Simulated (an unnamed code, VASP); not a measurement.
# SrTe in two plane-wave programs, part 2 of 2

Aim: how closely do two programs agree when they are given the same cell, functional and k mesh? The structure shown is the end of the unnamed-code relaxation below.

VASP 6.6.1 and the unnamed code.

So far: The starting structure; the unnamed code: relaxation, HSE06.

### 3. VASP: single point, HSE06

Level of this step: HSE06; plane waves and PAW (Sr_sv, Te) (VASP).

The same cell, functional, mesh and smearing now go to VASP, with its own data sets.

Lines of VASP's logs that name or quote its potential files are left out.

The run reads the wave functions of an earlier VASP run, which isn't shown here.

INCAR

```
SYSTEM = SrTe
PREC = Accurate
ENCUT = 400
EDIFF = 1E-06
NELM = 100
ISMEAR = 0
SIGMA = 0.02
LREAL = .FALSE.
ALGO = Normal
LHFCALC = .TRUE.
AEXX = 0.25
GGA = PE
HFSCREEN = 0.208
LASPH = .TRUE.
NBANDS = 14
PRECFOCK = Fast
LORBIT = 11
LWAVE = .FALSE.
LCHARG = .FALSE.
KPAR = 8
ISIF = 2
```

POSCAR

```
SrTe
1.0
    0.0000000000      3.3493422980      3.3493422980
    3.3493422980      0.0000000000      3.3493422980
    3.3493422980      3.3493422980      0.0000000000
Sr Te
1 1
Direct
    0.0000000000      0.0000000000      0.0000000000
    0.5000000000      0.5000000000      0.5000000000
```

KPOINTS

```
Automatic mesh
0
Gamma
4 4 4
0 0 0
```

Potentials, in the order of the species: Sr_sv and Te (PBE family, release 64).

Run with:

```sh
> mpirun -np 8 vasp_std
```

Numbers of over 12 decimals in the logs are rounded to 6 here.

What it wrote:

```text
[banner, memory and clock lines left out]
running    8 mpi-ranks, on    1 nodes
 distrk:  each k-point on    1 cores,    8 groups
 distr:  one band on    1 cores,    1 groups

 POSCAR found type information on POSCAR SrTe
 POSCAR found :  2 types and       2 ions
|                                                                             |
|           W    W    AA    RRRRR   N    N  II  N    N   GGGG   !!!           |
|           W    W   A  A   R    R  NN   N  II  NN   N  G    G  !!!           |
|           W    W  A    A  R    R  N N  N  II  N N  N  G       !!!           |
|           W WW W  AAAAAA  RRRRR   N  N N  II  N  N N  G  GGG   !            |
|           WW  WW  A    A  R   R   N   NN  II  N   NN  G    G                |
|           W    W  A    A  R    R  N    N  II  N    N   GGGG   !!!           |
|                                                                             |
|     For optimal performance we recommend to set                             |
|       NCORE = 2 up to number-of-cores-per-socket                            |
|     NCORE specifies how many cores store one orbital (NPAR=cpu/NCORE).      |
|     This setting can greatly improve the performance of VASP for DFT.       |
|     The default, NCORE=1 might be grossly inefficient on modern             |
|     multi-core architectures or massively parallel machines. Do your        |
|     Unfortunately you need to use the default for GW and RPA                |
|     calculations (for HF NCORE is supported but not extensively tested      |
|     yet).                                                                   |
|                                                                             |

 LDA part: xc-table for (Slater+PW92), standard interpolation
 found WAVECAR, reading the header
 POSCAR, INCAR and KPOINTS ok, starting setup
 FFT: planning ... GRIDC
 FFT: planning ... GRID_SOFT
 FFT: planning ... GRID
 reading WAVECAR
 the WAVECAR file was read successfully
 initial charge from wavefunction
 entering main loop
       N       E                     dE             d eps       ncg     rms          rms(c)
DAV:   1    -0.944881834287E+01   -0.94488E+01   -0.97625E-01   224   0.616E+00    0.994E+00
DAV:   2    -0.945432502641E+01   -0.55067E-02   -0.22369E-02   286   0.100E+00    0.624E+00
DAV:   3    -0.945335476694E+01    0.97026E-03   -0.12611E-03   260   0.253E-01    0.376E+00
DAV:   4    -0.945302971167E+01    0.32506E-03   -0.40435E-04   248   0.130E-01    0.225E+00
DAV:   5    -0.945294415463E+01    0.85557E-04   -0.14962E-04   336   0.693E-02    0.135E+00
DAV:   6    -0.945291980823E+01    0.24346E-04   -0.30000E-05   306   0.325E-02    0.798E-01
DAV:   7    -0.945291303540E+01    0.67728E-05   -0.82410E-06   334   0.174E-02    0.473E-01
DAV:   8    -0.945291242790E+01    0.60750E-06   -0.20887E-06   248   0.901E-03
   1 F= -.94529124E+01 E0= -.94529124E+01  d E =-.111321E-31
```

From OUTCAR (step 3):

```text
ion  position               nearest neighbor table
   1  0.000  0.000  0.000-   2 3.35   2 3.35   2 3.35   2 3.35   2 3.35   2 3.35
   2  0.500  0.500  0.500-   1 3.35   1 3.35   1 3.35   1 3.35   1 3.35   1 3.35

  LATTYP: Found a face centered cubic cell.
 ALAT       =     6.6986845960

 Subroutine GETGRP returns: Found 48 space group operations
 (whereof 48 operations were pure point group operations)

The static configuration has the point symmetry O_h .

 Found      8 irreducible k-points:

   k-points           NKPTS =      8   k-points in BZ     NKDIM =     64   number of bands    NBANDS=     14

   dimension x,y,z NGX =    32 NGY =   32 NGZ =   32
   dimension x,y,z NGXF=    64 NGYF=   64 NGZF=   64

   ENCUT  =  400.0 eV  29.40 Ry    5.42 a.u.   7.72  7.72  7.72*2*pi/ulx,y,z

   NELECT =      16.0000    total number of electrons

 k-points in reciprocal lattice and weights: Automatic mesh
   0.00000000  0.00000000  0.00000000       0.016
   0.25000000  0.00000000  0.00000000       0.125
   0.50000000  0.00000000  0.00000000       0.062
   0.25000000  0.25000000  0.00000000       0.094
   0.50000000  0.25000000  0.00000000       0.375
  -0.25000000  0.25000000  0.00000000       0.188
   0.50000000  0.50000000  0.00000000       0.047
  -0.25000000  0.50000000  0.25000000       0.094

  exchange ACFDT corr.  =         0.00000000  see jH, gK, PRB 81, 115126

 average (electrostatic) potential at core
       1 -33.7042       2 -86.1523

 E-fermi :   2.3795

 k-point     1 :       0.0000    0.0000    0.0000
  band No.  band energies     occupation
    ...
      4     -15.7044      2.00000
      5      -8.6047      2.00000
      6       2.2170      2.00000
      7       2.2170      2.00000
      8       2.2170      2.00000
      9       5.7485      0.00000
     10       6.4057      0.00000
     11       6.4057      0.00000
     12       6.4057      0.00000
     13       7.0757      0.00000
    ...

 k-point     2 :       0.2500    0.0000    0.0000
  band No.  band energies     occupation
    ...
      4     -15.7064      2.00000
      5      -8.2755      2.00000
      6       0.4072      2.00000
      7       1.5642      2.00000
      8       1.5642      2.00000
      9       6.2493      0.00000
     10       7.1893      0.00000
     11       7.1893      0.00000
     12       8.1969      0.00000
     13       8.5557      0.00000
    ...

 k-point     3 :       0.5000    0.0000    0.0000
  band No.  band energies     occupation
    ...
      4     -15.7083      2.00000
      5      -7.9065      2.00000
      6      -0.7918      2.00000
      7       1.0850      2.00000
      8       1.0850      2.00000
      9       6.7921      0.00000
     10       8.4414      0.00000
     11       8.6819      0.00000
     12       8.6819      0.00000
     13       9.7418      0.00000
    ...

  Total       -0.0210252     -0.0210252     -0.0210252      0.0000000      0.0000000     -0.0000000
  in kB       -0.4482724     -0.4482724     -0.4482724      0.0000000      0.0000000     -0.0000000
  external PRESSURE =      -0.4482724 kB  Pullay stress =       0.0000000 kB

  energy-cutoff  :      400.00
  volume of cell :       75.15
      direct lattice vectors                 reciprocal lattice vectors
     0.000000000  3.349342298  3.349342298    -0.149283040  0.149283040  0.149283040
     3.349342298  0.000000000  3.349342298     0.149283040 -0.149283040  0.149283040
     3.349342298  3.349342298  0.000000000     0.149283040  0.149283040 -0.149283040

 POSITION                                       TOTAL-FORCE (eV/Angst)
 -----------------------------------------------------------------------------------
      0.00000      0.00000      0.00000        -0.000000     -0.000000     -0.000000
      3.34934      3.34934      3.34934         0.000000      0.000000      0.000000
 -----------------------------------------------------------------------------------
    total drift:                               -0.000000     -0.000000     -0.000000

  FREE ENERGIE OF THE ION-ELECTRON SYSTEM (eV)
  ---------------------------------------------------
  free  energy   TOTEN  =        -9.4529124279 eV

  energy  without entropy=       -9.4529124279  energy(sigma->0) =       -9.45291243

 total charge
# of ion       s       p       d       tot
------------------------------------------
    1        2.006   5.812   0.160   7.978
    2        1.299   2.314   0.003   3.615
--------------------------------------------------
tot          3.305   8.126   0.163  11.593

[... 3 further parts left out ...]
```

The k-mesh is coarse for exact exchange; levels may shift by about 0.1 eV on a finer one.

### 4. Differences

Known differences besides the potentials themselves: exact exchange at q = 0 is treated differently, which shows on coarse meshes; VASP keeps PBE cores, the unnamed code makes them for the functional; the data sets hold 26 valence electrons in the unnamed code (on its default PAW (the set named soft_2) files) and 16 in VASP; the cutoff is 420 eV in the unnamed code and 400 eV in VASP; the unnamed code's pressure holds a Pulay correction, VASP's none; VASP takes a coarser grid for exact exchange (PRECFOCK = Fast). Total energies have different zeros and are not compared.

Both answers:

```
              quantity  unnamed  VASP  difference
        pressure (GPa)    0.01  -0.04       +0.06
gap on the k mesh (eV)   2.484  2.484       0.000
```

A gap on the mesh is an upper bound, since the band edges may lie between its points.

### 5. What came out

```yaml
difference_in_gap_on_the_k_mesh_single_point_hse06: 2.0e-5 eV
```

What this shows: The difference in gap on the k mesh is 2.0e-5 eV (single point, HSE06), within the 0.08 eV picked in this series as the mark of a large difference. The data sets hold unlike numbers of valence electrons (26 in the unnamed code and 16 in VASP), so part of the differences may come from the potentials. 1 further pair of this series is not shown here. Such differences can come from data sets, numerical settings and the points named under the comparisons, not from the functional's error against experiment.

[Lines on the potential files, build, host, timing and source positions are cut from VASP's logs without a mark.]

[Logs are printed without paths, hosts, clocks, repeated set-up lines and the standing remarks that a program may print on its own settings, such as how far it seeks lower states.]

[Hosts, paths, dates, database ids (printed as entryN), source tags and the programs' standing remarks are cut or masked in the printed files.]

[VASP runs that did not converge can be left out without a line of their own.]
